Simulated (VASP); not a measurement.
# BaCuGe (Amm2) in VASP: a series of runs

Runs on BaCuGe. Level: r2SCAN. Tasks: electric field gradients.

All numbers are computed with VASP 6.6.1; they aren't measurements. Logs are shortened: lines on timing, memory, paths and dates and some standing lists are left out, and cuts for length are marked.

### Step 1. The cell of the first run

The structure is orthorhombic, space group Amm2 (No. 38). The conventional cell has a = 5.046 Å, b = 4.234 Å, c = 7.334 Å, α = 90.00°, β = 90.00°, γ = 90.00°. Within 4.5 Å of Ba (site symmetry mm2) lie 6 Cu at 3.44 to 3.67 Å and 6 Ge at 3.44 to 3.67 Å and 6 Ba at 4.23 Å. Cu (site symmetry mm2) has 3 Ge at 2.00 to 2.69 Å within 2.7 Å. Within 2.7 Å of Ge (site symmetry mm2) lie 3 Cu at 2.00 to 2.69 Å.

### Step 2. Electric field gradients, r2SCAN (shortest bond scaled by 0.82)

File POSCAR:

```
BaCuGe
1.0
    4.2343221827      0.0000000000      0.0000000000
   -2.1171610913      3.6670305780      0.0000000000
    0.0000000000      0.0000000000      5.0455039300
Ba Cu Ge
1 1 1
Direct
    0.0000000000      0.0000000000      0.0000000000
    0.2733333333      0.6366666667      0.5000000000
    0.7266666667      0.3633333333      0.5000000000
```

File INCAR.step1:

```
ALGO = Normal ; EDIFF = 1E-4
ENCUT = 520 ; GGA = PE
ISMEAR = -1 ; LASPH = T
LCHARG = F ; LREAL = F
LWAVE = T ; NBANDS = 24
NELM = 60 ; PREC = Accurate
SIGMA = 0.05
```

File INCAR.step2:

```
ALGO = Normal ; EDIFF = 1E-8
ENCUT = 520 ; ISIF = 2
ISMEAR = -1 ; ISTART = 1
LASPH = T ; LCHARG = F
LEFG = T ; LMIXTAU = T
LREAL = F ; LWAVE = F
METAGGA = R2SCAN ; NBANDS = 24
NELM = 60 ; PREC = Accurate
SIGMA = 0.05
```

File KPOINTS:

```
k-points
0
Gamma
  8 8 6
```

Potentials or basis: VASP PAW PBE potentials, release 64 (Ba_sv, Cu, Ge_d).

On the command line:

```bash
cat potpaw_PBE.64/Ba_sv/POTCAR potpaw_PBE.64/Cu/POTCAR potpaw_PBE.64/Ge_d/POTCAR > POTCAR
cp INCAR.step1 INCAR
mpirun -np 1 vasp_std > vasp.out
cp INCAR.step2 INCAR
mpirun -np 1 vasp_std > vasp.out
```

OUTCAR:

```text
EDIFF = 1E-8
   ENCUT = 520
   ISIF = 2
   ISMEAR = -1
   ISTART = 1
   LASPH = T
   LREAL = F
   METAGGA = R2SCAN
   NELM = 60
   PREC = Accurate

 ion  position               nearest neighbor table
   1  0.000  0.000  0.000-   2 3.44   3 3.44   2 3.44   3 3.44   2 3.44   2 3.44   3 3.44   3 3.44
                             3 3.67   3 3.67   2 3.67   2 3.67
   2  0.273  0.637  0.500-   3 2.00   3 2.69   3 2.69   1 3.44   1 3.44   1 3.44   1 3.44   1 3.67
                             1 3.67
   3  0.727  0.363  0.500-   2 2.00   2 2.69   2 2.69   1 3.44   1 3.44   1 3.44   1 3.44   1 3.67
                             1 3.67

  LATTYP: Found a hexagonal cell.
 ALAT       =     4.2343221827
 C/A-ratio  =     1.1915729867

  Lattice vectors:

 A1 = (   4.2343221827,   0.0000000000,   0.0000000000)
 A2 = (  -2.1171610913,   3.6670305780,   0.0000000000)
 A3 = (   0.0000000000,   0.0000000000,   5.0455039300)

Analysis of symmetry for initial positions (statically):
=====================================================================
 Subroutine PRICEL returns:
 Original cell was already a primitive cell.

 Routine SETGRP: Setting up the symmetry group for a
 hexagonal supercell.

 Subroutine GETGRP returns: Found  4 space group operations
 (whereof  4 operations were pure point group operations)
 out of a pool of 24 trial point group operations.

The static configuration has the point symmetry C_2v.

Analysis of symmetry for dynamics (positions and initial velocities):
=====================================================================
 Subroutine PRICEL returns:
 Original cell was already a primitive cell.

 Routine SETGRP: Setting up the symmetry group for a
 hexagonal supercell.

 Subroutine GETGRP returns: Found  4 space group operations
 (whereof  4 operations were pure point group operations)
 out of a pool of 24 trial point group operations.

The dynamic configuration has the point symmetry C_2v.

 Subroutine INISYM returns: Found  4 space group operations
 (whereof  4 operations are pure point group operations),
 and found     1 'primitive' translations

----------------------------------------------------------------------------------------

                                     Primitive cell

  volume of cell :      78.3435

  direct lattice vectors                    reciprocal lattice vectors
     4.234322183  0.000000000  0.000000000     0.236165307  0.136350104  0.000000000
    -2.117161091  3.667030578  0.000000000     0.000000000  0.272700208  0.000000000
     0.000000000  0.000000000  5.045503930     0.000000000  0.000000000  0.198196258

  length of vectors
     4.234322183  4.234322183  5.045503930     0.272700208  0.272700208  0.198196258

  position of ions in fractional coordinates (direct lattice)
     0.000000000  0.000000000  0.000000000
     0.273333333  0.636666667  0.500000000
     0.726666667  0.363333333  0.500000000

  ion indices of the primitive-cell ions
   primitive index   ion index
                 1           1
                 2           2
                 3           3

----------------------------------------------------------------------------------------

 KPOINTS: k-points

Automatic generation of k-mesh.
 Grid dimensions read from file:
 generate k-points for:    8    8    6

 Generating k-lattice:

  Cartesian coordinates                     Fractional coordinates (reciprocal lattice)
     0.029520663  0.017043763  0.000000000     0.125000000  0.000000000  0.000000000
     0.000000000  0.034087526  0.000000000     0.000000000  0.125000000  0.000000000
     0.000000000  0.000000000  0.033032710     0.000000000  0.000000000  0.166666667

  Length of vectors
     0.034087526  0.034087526  0.033032710

  Shift w.r.t. Gamma in fractional coordinates (k-lattice)
     0.000000000  0.000000000  0.000000000

 Subroutine IBZKPT returns following result:
 ===========================================

 Found     84 irreducible k-points:

 Following reciprocal coordinates:
            Coordinates               Weight
  0.000000  0.000000  0.000000      1.000000
  0.125000 -0.000000  0.000000      2.000000
  0.000000  0.125000  0.000000      4.000000
  0.250000 -0.000000  0.000000      2.000000
  0.000000  0.250000  0.000000      4.000000
  0.375000 -0.000000  0.000000      2.000000
[... 16 lines left out ...]
  0.125000 -0.000000  0.166667      4.000000
  0.000000  0.125000  0.166667      8.000000
 [... further k-points ...]
   k-points           NKPTS =     84   k-points in BZ     NKDIM =     84   number of bands    NBANDS=     24
   number of dos      NEDOS =    301   number of ions     NIONS =      3
   total plane-waves  NPLWV =  40960
   dimension x,y,z NGX =    32 NGY =   32 NGZ =   40
   dimension x,y,z NGXF=    64 NGYF=   64 NGZF=   80
   ions per type =               1   1   1
   NGX,Y,Z   is equivalent  to a cutoff of  12.56, 12.56, 13.18 a.u.
   NGXF,Y,Z  is equivalent  to a cutoff of  25.13, 25.13, 26.36 a.u.
 SYSTEM =  unknown system
   PREC   = accura    normal or accurate (medium, high low for compatibility)
   ISTART =      1    job   : 0-new  1-cont  2-samecut
   ICHARG =      0    charge: 1-file 2-atom 10-const
   ISPIN  =      1    spin polarized calculation?
   LNONCOLLINEAR =      F non collinear calculations
   LSORBIT =      F    spin-orbit coupling
   LASPH  =      T    aspherical Exc in radial PAW
   ENCUT  =  520.0 eV  38.22 Ry    6.18 a.u.   7.87  7.87  9.38*2*pi/ulx,y,z
   NELM   =     60;   NELMIN=  2; NELMDL=  0     # of ELM steps
   EDIFF  = 0.1E-07   stopping-criterion for ELM
   LREAL  =      F    real-space projection
   EDIFFG = 0.1E-06   stopping-criterion for IOM
   NSW    =      0    number of steps for IOM
   IBRION =     -1    ionic relax: 0-MD 1-quasi-New 2-CG
   NFREE  =      0    steps in history (QN), initial steepest desc. (CG)
   ISIF   =      2    stress and relaxation
   ISYM   =      2    0-nonsym 1-usesym 2-fastsym
   POTIM  = 0.5000    time-step for ionic-motion
   TEBEG  =    0.0;   TEEND  =   0.0 temperature during run
   PSTRESS=    0.0 pullay stress
   NELECT =      35.0000    total number of electrons
   NUPDOWN=      -1.0000    fix difference up-down
   EMIN   =  10.00;   EMAX   =-10.00  energy-range for DOS
   EFERMI =   0.00;   METHOD = LEGACY
   ISMEAR =    -1;   SIGMA  =   0.05  broadening in eV -4-tet -1-fermi 0-gaus
   EFERMI_NEDOS =   21; number of points for ismear=-14 and -15
   IALGO  =     38    algorithm
   IMIX   =      4    mixing-type and parameters
     AMIX     =   0.40;   BMIX     =  1.00
     AMIX_MAG =   1.60;   BMIX_MAG =  1.00
  volume/ion in A,a.u.               =      26.11       176.23
  Fermi-wavevector in a.u.,A,eV,Ry     =   1.251497  2.364987 21.310057  1.566245
  Thomas-Fermi vector in A             =   2.385442
   LORBIT       =      0    0 simple, 1 ext, 2 COOP (PROOUT), +10 PAW based schemes
   METAGGA = R2SCAN    functional components
   LHFCALC =     F    Hartree Fock is set to
   AEXX    =    0.0000 exact exchange contribution
   IVDW    =     0    specifies the selected vdW correction
   LEPSILON=     F    determine dielectric tensor
   LRPA    =     F    only Hartree local field effects (RPA)
 non-spin polarized calculation
  energy-cutoff  :      520.00
  volume of cell :       78.34
 maximum number of plane-waves:      2138
   NGX = 15   NGY = 15   NGZ = 19

 number of electron      34.9999982 magnetization

 Free energy of the ion-electron system (eV)
  ---------------------------------------------------
  ext. energy  EPLUGINS =         0.00000000
  ---------------------------------------------------
  free energy    TOTEN  =       -51.47257155 eV

  energy without entropy =      -51.45519219  energy(sigma->0) =      -51.46388187

 E-fermi :   3.6900     XC(G=0): -10.3001

 val. band max:        3.6782479193   @ k =   0.0000   0.1250   0.0000
 cond. band min:       3.6931814044   @ k =   0.3750   0.1250   0.1667
 fundamental gap:      0.0149334851
 Fermi energy:         3.6900027485

 k-point     1 :       0.0000    0.0000    0.0000
  band No.  band energies     occupation
      1     -24.9879      2.00000
      2     -20.6647      2.00000
      3     -20.6173      2.00000
      4     -20.5705      2.00000
      5     -20.5516      2.00000
      6     -20.5463      2.00000
[... 16 lines left out ...]
     23       8.6462      0.00000
     24       8.8099      0.00000
[... 598 lines left out ...]
      2     -20.6646      2.00000
      3     -20.6174      2.00000
      4     -20.5706      2.00000
      5     -20.5518      2.00000
      6     -20.5458      2.00000
[... 16 lines left out ...]
     23       8.7911      0.00000
     24       9.1824      0.00000

 [... further k-points ...]
[... 5 lines left out ...]
  --------------------------------------------------------------------------------------
  -------------------------------------------------------------------------------------
  Total        5.9111873      2.2583756      0.1389050      3.1634277      0.0000000      0.0000000
  in kB      120.8877578     46.1853010      2.8407013     64.6942253      0.0000000      0.0000000
  external PRESSURE =      56.6379200 kB  Pullay stress =       0.0000000 kB

 VOLUME and BASIS-vectors are now :
 -----------------------------------------------------------------------------
  energy-cutoff  :      520.00
  volume of cell :       78.34
      direct lattice vectors                 reciprocal lattice vectors
     4.234322183  0.000000000  0.000000000     0.236165307  0.136350104  0.000000000
    -2.117161091  3.667030578  0.000000000     0.000000000  0.272700208  0.000000000
     0.000000000  0.000000000  5.045503930     0.000000000  0.000000000  0.198196258

 POSITION                                       TOTAL-FORCE (eV/Angst)
 -----------------------------------------------------------------------------------
      0.00000      0.00000      0.00000         0.133509      0.077081      0.000000
     -0.19054      2.33468      2.52275         4.490206      2.592421      0.000000
      2.30771      1.33235      2.52275        -4.623714     -2.669503      0.000000
 -----------------------------------------------------------------------------------
    total drift:                                0.016991      0.009446      0.000001

  FREE ENERGIE OF THE ION-ELECTRON SYSTEM (eV)
  ---------------------------------------------------
  free  energy   TOTEN  =       -51.4725715498 eV

  energy  without entropy=      -51.4551921910  energy(sigma->0) =      -51.46388187

 Electric field gradients (V/A^2)
---------------------------------------------------------------------
 ion       V_xx      V_yy      V_zz      V_xy      V_xz      V_yz
---------------------------------------------------------------------
   1     102.572    33.857  -136.429    59.510     0.000    -0.000
   2     -23.723     1.644    22.079   -21.963    -0.000    -0.000
   3     -15.126    58.553   -43.427   -63.815     0.000    -0.000
---------------------------------------------------------------------

 Electric field gradients after diagonalization (V/A^2)
 (convention: |V_zz| > |V_xx| > |V_yy|)
----------------------------------------------------------------------
 ion       V_xx      V_yy      V_zz     asymmetry (V_yy - V_xx)/ V_zz
----------------------------------------------------------------------
   1    -136.429    -0.502   136.931       0.993
   2      22.079    14.323   -36.402       0.213
   3     -51.972   -43.427    95.399       0.090
----------------------------------------------------------------------

           NMR quadrupolar parameters

 Cq : quadrupolar parameter    Cq=e*Q*V_zz/h
 eta: asymmetry parameters     (V_yy - V_xx)/ V_zz
 Q  : nuclear electric quadrupole moment in mb (millibarn)
----------------------------------------------------------------------
 ion       Cq(MHz)       eta       Q (mb)
----------------------------------------------------------------------
   1       0.331       0.993       1.000
   2      -0.088       0.213       1.000
   3       0.231       0.090       1.000
----------------------------------------------------------------------
```

It took 4.3 min on 1 thread of Intel Xeon 6975P-C (Granite Rapids), shared host; peak memory 0.34 GiB.

Results:

| Item | Value |
| --- | --- |
| Free energy | -51.4726 eV |
| Pressure | 5.7 GPa |
| Largest force | 5.339 eV/Å |
| Band gap on the k mesh | zero (an odd number of electrons rules out a gap without spin polarisation) |
| Largest electric field gradient by atom | Ba +136.9; Cu -36.4; Ge +95.4 V/Å² |

Forces on the atoms (eV/Å):
```
Ba   0.134  0.077  0.000
Cu   4.490  2.592  0.000
Ge  -4.624 -2.670  0.000
```

Electric field gradients, principal values (V/Å²):
```csv
atom,least,middle,greatest (by size)
1 Ba,-0.502,-136.429,136.931
2 Cu,14.323,22.079,-36.402
3 Ge,-43.427,-51.972,95.399
```

Caveat: the cell differs from its parent crystal (shortest bond scaled by 0.82); the cell stands under pressure; without QUAD_EFG the Cq values of the log hold for a quadrupole moment of 1 mb, not for the nuclei; the PAW data sets were made with another functional, which shifts forces and pressure a little; spin-orbit coupling is left out, which moves the levels of the heavy elements.

### Step 3. Electric field gradients, r2SCAN (shortest bond scaled by 0.76)

File POSCAR:

```
BaCuGe
1.0
    4.2343221827      0.0000000000      0.0000000000
   -2.1171610913      3.6670305780      0.0000000000
    0.0000000000      0.0000000000      5.0455039300
Ba Cu Ge
1 1 1
Direct
    0.0000000000      0.0000000000      0.0000000000
    0.2533333333      0.6266666667      0.5000000000
    0.7466666667      0.3733333333      0.5000000000
```

File INCAR.step1:

```
SYSTEM = BaCuGe
PREC = Accurate ; ENCUT = 520
ISMEAR = -1 ; SIGMA = 0.05
LREAL = .False. ; LASPH = .True.
NELM = 100 ; NBANDS = 24
GGA = PE ; ALGO = Normal
EDIFF = 1E-4 ; LWAVE = .True.
LCHARG = .False.
```

File INCAR.step2:

```
SYSTEM = BaCuGe
PREC = Accurate ; ENCUT = 520
EDIFF = 1E-8 ; ISMEAR = -1
SIGMA = 0.05 ; LREAL = .False.
LASPH = .True. ; NELM = 100
ALGO = Normal ; ISIF = 2
LWAVE = .False. ; LCHARG = .False.
METAGGA = R2SCAN ; LMIXTAU = .True.
LEFG = .True. ; NBANDS = 24
ISTART = 1
```

File KPOINTS:

```
regular mesh
0
Gamma
  8 8 6
  0 0 0
```

Potentials or basis: VASP PAW PBE potentials, release 64 (Ba_sv, Cu, Ge_d).

On the command line:

```bash
cat potpaw_PBE.64/Ba_sv/POTCAR potpaw_PBE.64/Cu/POTCAR potpaw_PBE.64/Ge_d/POTCAR > POTCAR
cp INCAR.step1 INCAR
mpirun -np 1 vasp_std > vasp.out
cp INCAR.step2 INCAR
mpirun -np 1 vasp_std > vasp.out
```

OUTCAR:

```text
SYSTEM = BaCuGe
   PREC = Accurate
   ENCUT = 520
   EDIFF = 1E-8
   ISMEAR = -1
   LREAL = .False.
   LASPH = .True.
   NELM = 100
   ISIF = 2
   METAGGA = R2SCAN
   ISTART = 1

 ion  position               nearest neighbor table
   1  0.000  0.000  0.000-   2 3.42   3 3.42   2 3.42   3 3.42   2 3.42   2 3.42   3 3.42   3 3.42
                             3 3.72   3 3.72   2 3.72   2 3.72
   2  0.253  0.627  0.500-   3 1.86   3 2.78   3 2.78   1 3.42   1 3.42   1 3.42   1 3.42   1 3.72
                             1 3.72
   3  0.747  0.373  0.500-   2 1.86   2 2.78   2 2.78   1 3.42   1 3.42   1 3.42   1 3.42   1 3.72
                             1 3.72

  LATTYP: Found a hexagonal cell.
 ALAT       =     4.2343221827
[... 875 lines left out ...]
 ion       V_xx      V_yy      V_zz      V_xy      V_xz      V_yz
---------------------------------------------------------------------
   1     114.352    22.558  -136.910    79.496     0.000     0.000
   2     -27.208     8.066    19.142   -30.552     0.000    -0.000
   3     -31.752    64.214   -32.462   -83.113     0.000    -0.000
---------------------------------------------------------------------

 Electric field gradients after diagonalization (V/A^2)
 (convention: |V_zz| > |V_xx| > |V_yy|)
----------------------------------------------------------------------
 ion       V_xx      V_yy      V_zz     asymmetry (V_yy - V_xx)/ V_zz
----------------------------------------------------------------------
   1    -136.910   -23.339   160.249       0.709
   2      25.706    19.142   -44.848       0.146
   3     -79.738   -32.462   112.200       0.421
----------------------------------------------------------------------

           NMR quadrupolar parameters

 Cq : quadrupolar parameter    Cq=e*Q*V_zz/h
 eta: asymmetry parameters     (V_yy - V_xx)/ V_zz
 Q  : nuclear electric quadrupole moment in mb (millibarn)
----------------------------------------------------------------------
 ion       Cq(MHz)       eta       Q (mb)
----------------------------------------------------------------------
   1       0.387       0.709       1.000
   2      -0.108       0.146       1.000
   3       0.271       0.421       1.000
----------------------------------------------------------------------
```

OSZICAR.step1:

```text
N       E                     dE             d eps       ncg     rms          rms(c)
DAV:   1     0.302546295224E+03    0.30255E+03   -0.16275E+04  4616   0.265E+03
DAV:   2     0.302467106897E+02   -0.27230E+03   -0.26035E+03  4152   0.603E+02
DAV:   3    -0.916005961194E+01   -0.39407E+02   -0.38688E+02  5160   0.162E+02
DAV:   4    -0.108428558401E+02   -0.16828E+01   -0.16798E+01  5176   0.349E+01
DAV:   5    -0.109237373647E+02   -0.80882E-01   -0.80867E-01  6264   0.680E+00    0.126E+01
DAV:   6    -0.119283648285E+02   -0.10046E+01   -0.38579E+01  4744   0.133E+02    0.957E+00
DAV:   7    -0.927275614766E+01    0.26556E+01   -0.98254E+00  5512   0.589E+01    0.261E+00
DAV:   8    -0.924826764045E+01    0.24489E-01   -0.19324E+00  6080   0.238E+01    0.261E+00
DAV:   9    -0.918102067919E+01    0.67247E-01   -0.66009E-01  5656   0.165E+01    0.549E-01
DAV:  10    -0.917721202440E+01    0.38087E-02   -0.41495E-02  5848   0.354E+00    0.138E-01
DAV:  11    -0.917790145699E+01   -0.68943E-03   -0.48502E-03  5496   0.531E-01    0.968E-02
DAV:  12    -0.917776891930E+01    0.13254E-03   -0.69170E-04  4856   0.485E-01    0.388E-02
DAV:  13    -0.917778205462E+01   -0.13135E-04   -0.83481E-05  2824   0.129E-01
   1 F= -.91777821E+01 E0= -.91687938E+01  d E =-.179764E-01
```

Wall time 3.8 min (1 thread of Intel Xeon 6975P-C (Granite Rapids), shared host); peak memory 0.34 GiB.

What came out:

```
Free energy                             : -50.3576 eV
Pressure                                : 12.2 GPa
Largest force                           : 10.610 eV/Å
Band gap on the k mesh                  : zero (an odd number of electrons rules out a gap without spin polarisation)
Largest electric field gradient by atom : Ba +160.2; Cu -44.8; Ge +112.2 V/Å²
```

Forces in eV/Å, atoms in the order of the input:
```
Ba   0.165  0.096  0.000
Cu   9.023  5.209  0.000
Ge  -9.188 -5.305  0.000
```

Stress tensor (GPa, compression positive):
```
25.90 13.77  0.00
13.77 10.00  0.00
 0.00  0.00  0.70
```

Electric field gradients, principal values (V/Å²):
| atom | least | middle | greatest (by size) |
| --- | --- | --- | --- |
| 1 Ba | -23.339 | -136.910 | 160.249 |
| 2 Cu | 19.142 | 25.706 | -44.848 |
| 3 Ge | -32.462 | -79.738 | 112.200 |

Caveat: the cell differs from its parent crystal (shortest bond scaled by 0.76); the cell stands under pressure; without QUAD_EFG the Cq values of the log hold for a quadrupole moment of 1 mb, not for the nuclei; the PAW data sets were made with another functional, which shifts forces and pressure a little; spin-orbit coupling is left out, which moves the levels of the heavy elements.

(Part 1 of 2 ends here.)
